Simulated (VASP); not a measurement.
## SmClO: what each functional gives, and what it costs

Aim: the band gap of SmClO at many levels of theory on one cell, with the cost of each. The levels: LDA, PBEsol, r2SCAN, TB-mBJ, BLYP, LAK, HSE06, PBEsol + SOC and TB-mBJ + SOC. The start is a cell from a database of measured crystal structures.

Calculated with VASP 6.6.1; PBEsol, DFT+U (Sm f 6 eV), spin-polarised from a ferromagnetic start; plane waves and PAW (Sm, Cl, O), in the first sound run; inputs show where later runs differ.

The database entry behind the starting cell differs from later determinations by our own check (rounded inner coordinates), so it need not match the best structure at ambient conditions.

## Step 1: The structure

The structure is tetragonal, space group P4/nmm (No. 129). The conventional cell has a = 3.982 Å, b = 3.982 Å, c = 6.721 Å, α = 90.00°, β = 90.00°, γ = 90.00°. Nearest to Sm lie 4 O at 2.30 Å and 6 Cl at 3.09 to 3.63 Å and 4 Sm at 3.63 Å. Nearest to Cl lie 6 Sm at 3.09 to 3.63 Å. Nearest to O lie 4 Sm at 2.30 Å. Farther neighbours and most contacts between anions are not listed.

Structure file:

```
Sm Cl O
1.0
     3.98200    0.00000    0.00000
     0.00000    3.98200    0.00000
     0.00000    0.00000    6.72100
Sm Cl O
2 2 2
Direct
  0.00000 0.50000 0.17000
  0.50000 0.00000 0.83000
  0.00000 0.50000 0.63000
  0.50000 0.00000 0.37000
  0.00000 0.00000 0.00000
  0.50000 0.50000 0.00000
```

## Step 2: Magnetic order: ferromagnetic

The properties of a magnet depend on its order, so a few collinear patterns are compared first on the cell as listed, beginning with all moments parallel. PBEsol restores the gradient expansion of exchange and is tuned for the cells of solids. A Hubbard U penalises fractional filling of the localised shell, which semilocal functionals favour.

The input, INCAR:

```
SYSTEM = SmClO
PREC = Accurate
ENCUT = 520
EDIFF = 1E-06
NELM = 150
ISMEAR = -1
SIGMA = 0.05
LREAL = .FALSE.
ALGO = Normal
GGA = PS
NBANDS = 44
ISPIN = 2
MAGMOM = 5 5 0 0 0 0
LDAU = .TRUE.
LDAUTYPE = 2
LDAUL = 3 -1 -1
LDAUU = 6 0 0
LDAUJ = 0 0 0
LDAUPRINT = 1
LASPH = .TRUE.
LMAXMIX = 6
AMIX = 0.2
BMIX = 1E-04
AMIX_MAG = 0.8
BMIX_MAG = 1E-04
LORBIT = 11
LWAVE = .FALSE.
LCHARG = .FALSE.
KPAR = 8
ISIF = 2
```

The input, POSCAR:

```
SmClO
1.0
    3.9820000000      0.0000000000      0.0000000000
    0.0000000000      3.9820000000      0.0000000000
    0.0000000000      0.0000000000      6.7210000000
Sm Cl O
2 2 2
Direct
    0.0000000000      0.5000000000      0.1700000000
    0.5000000000      0.0000000000      0.8300000000
    0.0000000000      0.5000000000      0.6300000000
    0.5000000000      0.0000000000      0.3700000000
    0.0000000000      0.0000000000      0.0000000000
    0.5000000000      0.5000000000      0.0000000000
```

The input, KPOINTS:

```
Automatic mesh
0
Gamma
6 6 4
0 0 0
```

PAW data sets: Sm, Cl and O (PBE family, release 64).

Command:

```bash
$ mpirun -np 8 vasp_std
```

Log:

```text
[banner, memory and clock lines left out]
running    8 mpi-ranks, on    1 nodes
 distrk:  each k-point on    1 cores,    8 groups
 distr:  one band on    1 cores,    1 groups

 POSCAR found type information on POSCAR SmClO
 POSCAR found :  3 types and       6 ions
|                                                                             |
|           W    W    AA    RRRRR   N    N  II  N    N   GGGG   !!!           |
|           W    W   A  A   R    R  NN   N  II  NN   N  G    G  !!!           |
|           W    W  A    A  R    R  N N  N  II  N N  N  G       !!!           |
|           W WW W  AAAAAA  RRRRR   N  N N  II  N  N N  G  GGG   !            |
|           WW  WW  A    A  R   R   N   NN  II  N   NN  G    G                |
|           W    W  A    A  R    R  N    N  II  N    N   GGGG   !!!           |
|                                                                             |
|     For optimal performance we recommend to set                             |
|       NCORE = 2 up to number-of-cores-per-socket                            |
|     NCORE specifies how many cores store one orbital (NPAR=cpu/NCORE).      |
|     This setting can greatly improve the performance of VASP for DFT.       |
|     The default, NCORE=1 might be grossly inefficient on modern             |
|     multi-core architectures or massively parallel machines. Do your        |
|     Unfortunately you need to use the default for GW and RPA                |
|     calculations (for HF NCORE is supported but not extensively tested      |
|     yet).                                                                   |
|                                                                             |

|                                                                             |
|               ----> ADVICE to this user running VASP <----                  |
|                                                                             |
|     You enforced a specific xc type in the INCAR file but a different       |
|     [... a line on the potential file left out ...]
|     I HOPE YOU KNOW WHAT YOU ARE DOING!                                     |
|                                                                             |

 LDA part: xc-table for (Slater+PW92), standard interpolation
 POSCAR, INCAR and KPOINTS ok, starting setup
 FFT: planning ... GRIDC
 FFT: planning ... GRID_SOFT
 FFT: planning ... GRID
 WAVECAR not read
 entering main loop
       N       E                     dE             d eps       ncg     rms          rms(c)
DAV:   1     0.540768052796E+03    0.54077E+03   -0.21240E+04  7940   0.537E+03
DAV:   2     0.112739125800E+03   -0.42803E+03   -0.36040E+03  7804   0.549E+02
DAV:   3    -0.218984556928E+02   -0.13464E+03   -0.12498E+03  8428   0.250E+02
DAV:   4    -0.376807104098E+02   -0.15782E+02   -0.15447E+02  9436   0.829E+01
DAV:   5    -0.398679188736E+02   -0.21872E+01   -0.21203E+01 10500   0.294E+01    0.541E+01
DAV:   6    -0.420859584283E+02   -0.22180E+01   -0.22231E+01  9760   0.711E+01    0.899E+01
DAV:   7    -0.426572147972E+02   -0.57126E+00   -0.56159E+00  9488   0.136E+01    0.587E+01
DAV:   8    -0.444180686427E+02   -0.17609E+01   -0.82658E-01 10232   0.217E+01    0.435E+01
DAV:   9    -0.473226825066E+02   -0.29046E+01   -0.72527E+00  9848   0.811E+01    0.313E+01
DAV:  10    -0.475201516170E+02   -0.19747E+00   -0.28952E+00  9632   0.734E+01    0.462E+01
DAV:  11    -0.481669976942E+02   -0.64685E+00   -0.15080E+00  9720   0.141E+01    0.392E+01
DAV:  12    -0.480477986971E+02    0.11920E+00   -0.34132E-01 10312   0.115E+01    0.407E+01
DAV:  13    -0.481946238917E+02   -0.14683E+00   -0.16110E-01 10268   0.765E+00    0.342E+01
DAV:  14    -0.483632409515E+02   -0.16862E+00   -0.10268E-01  9776   0.108E+01    0.308E+01
DAV:  15    -0.484949465660E+02   -0.13171E+00   -0.40257E-01  9868   0.226E+01    0.262E+01
DAV:  16    -0.485172560620E+02   -0.22309E-01   -0.21392E-01  9700   0.316E+00    0.258E+01
DAV:  17    -0.485128647668E+02    0.43913E-02   -0.18929E-02 10496   0.118E+00    0.245E+01
DAV:  18    -0.485102181133E+02    0.26467E-02   -0.19408E-03  9992   0.896E-01    0.244E+01
DAV:  19    -0.484995054570E+02    0.10713E-01   -0.79629E-03  9704   0.302E+00    0.243E+01
DAV:  20    -0.484962998011E+02    0.32057E-02   -0.77951E-03  9704   0.905E-01    0.246E+01
DAV:  21    -0.484969730960E+02   -0.67329E-03   -0.22349E-03  9912   0.304E-01    0.240E+01
DAV:  22    -0.484968770599E+02    0.96036E-04   -0.24768E-04 10296   0.101E-01    0.239E+01
DAV:  23    -0.484970974884E+02   -0.22043E-03   -0.24885E-04  9344   0.362E-01    0.233E+01
DAV:  24    -0.484955735514E+02    0.15239E-02   -0.42028E-04  8924   0.112E+00    0.234E+01
DAV:  25    -0.484958397334E+02   -0.26618E-03   -0.12387E-04  9816   0.259E-01    0.233E+01
DAV:  26    -0.484954838909E+02    0.35584E-03   -0.61788E-05 10352   0.113E-01    0.233E+01
DAV:  27    -0.484955079978E+02   -0.24107E-04   -0.13221E-05  7520   0.426E-02    0.232E+01
DAV:  28    -0.484952475061E+02    0.26049E-03   -0.61337E-06  6440   0.792E-02    0.229E+01
DAV:  29    -0.484947864010E+02    0.46111E-03   -0.49294E-05  9264   0.124E-01    0.226E+01
DAV:  30    -0.484945045076E+02    0.28189E-03   -0.42410E-05  9440   0.620E-02    0.223E+01
DAV:  31    -0.484936950512E+02    0.80946E-03   -0.96903E-05  9616   0.190E-01    0.211E+01
DAV:  32    -0.484929569874E+02    0.73806E-03   -0.15003E-04 10056   0.216E-01    0.205E+01
DAV:  33    -0.484921418765E+02    0.81511E-03   -0.27577E-04 10176   0.175E-01    0.185E+01
DAV:  34    -0.484881403921E+02    0.40015E-02   -0.46235E-03  9748   0.945E-01    0.118E+01
DAV:  35    -0.484871849285E+02    0.95546E-03   -0.33578E-03  9152   0.369E-01    0.896E+00
DAV:  36    -0.484868261835E+02    0.35875E-03   -0.61105E-04 10468   0.253E-01    0.671E+00
DAV:  37    -0.484865811402E+02    0.24504E-03   -0.30664E-04  9752   0.134E-01    0.517E+00
DAV:  38    -0.484860306969E+02    0.55044E-03   -0.12062E-03 10000   0.612E-01    0.183E+00
DAV:  39    -0.484860310969E+02   -0.40000E-06   -0.77237E-04  9344   0.255E-01    0.106E+00
DAV:  40    -0.484860563391E+02   -0.25242E-04   -0.11874E-04 10056   0.279E-01    0.530E-01
DAV:  41    -0.484860751414E+02   -0.18802E-04   -0.14456E-04 10072   0.765E-02    0.464E-01
DAV:  42    -0.484860781170E+02   -0.29756E-05   -0.24984E-05  8004   0.183E-02    0.533E-01
DAV:  43    -0.484860787717E+02   -0.65472E-06   -0.66123E-07  4192   0.330E-02
   1 F= -.48486079E+02 E0= -.48486079E+02  d E =-.145093E-09  mag=    10.0000
```

Elapsed: 1.7 min, on 8 MPI ranks of Intel Xeon 6975P-C (Granite Rapids), shared host; peak memory 3.6 GiB.

Lines that name or quote the potential files are left out of all logs, and their timing lines are given in words.

(Continued in part 2 of 12.)

[Lines on the potential files, build, host, timing and source positions are cut from VASP's logs without a mark.]

[Logs are printed without paths, hosts, clocks, repeated set-up lines and the standing remarks that a program may print on its own settings, such as how far it seeks lower states.]

[Hosts, paths, dates, database ids (printed as entryN), source tags and the programs' standing remarks are cut or masked in the printed files.]

[A measured line is paired with the nearest computed mode of its activity, which favours agreement.]

[In band tables of VASP the shares of atoms and orbitals are scaled to a sum of 1 inside the atoms' spheres.]
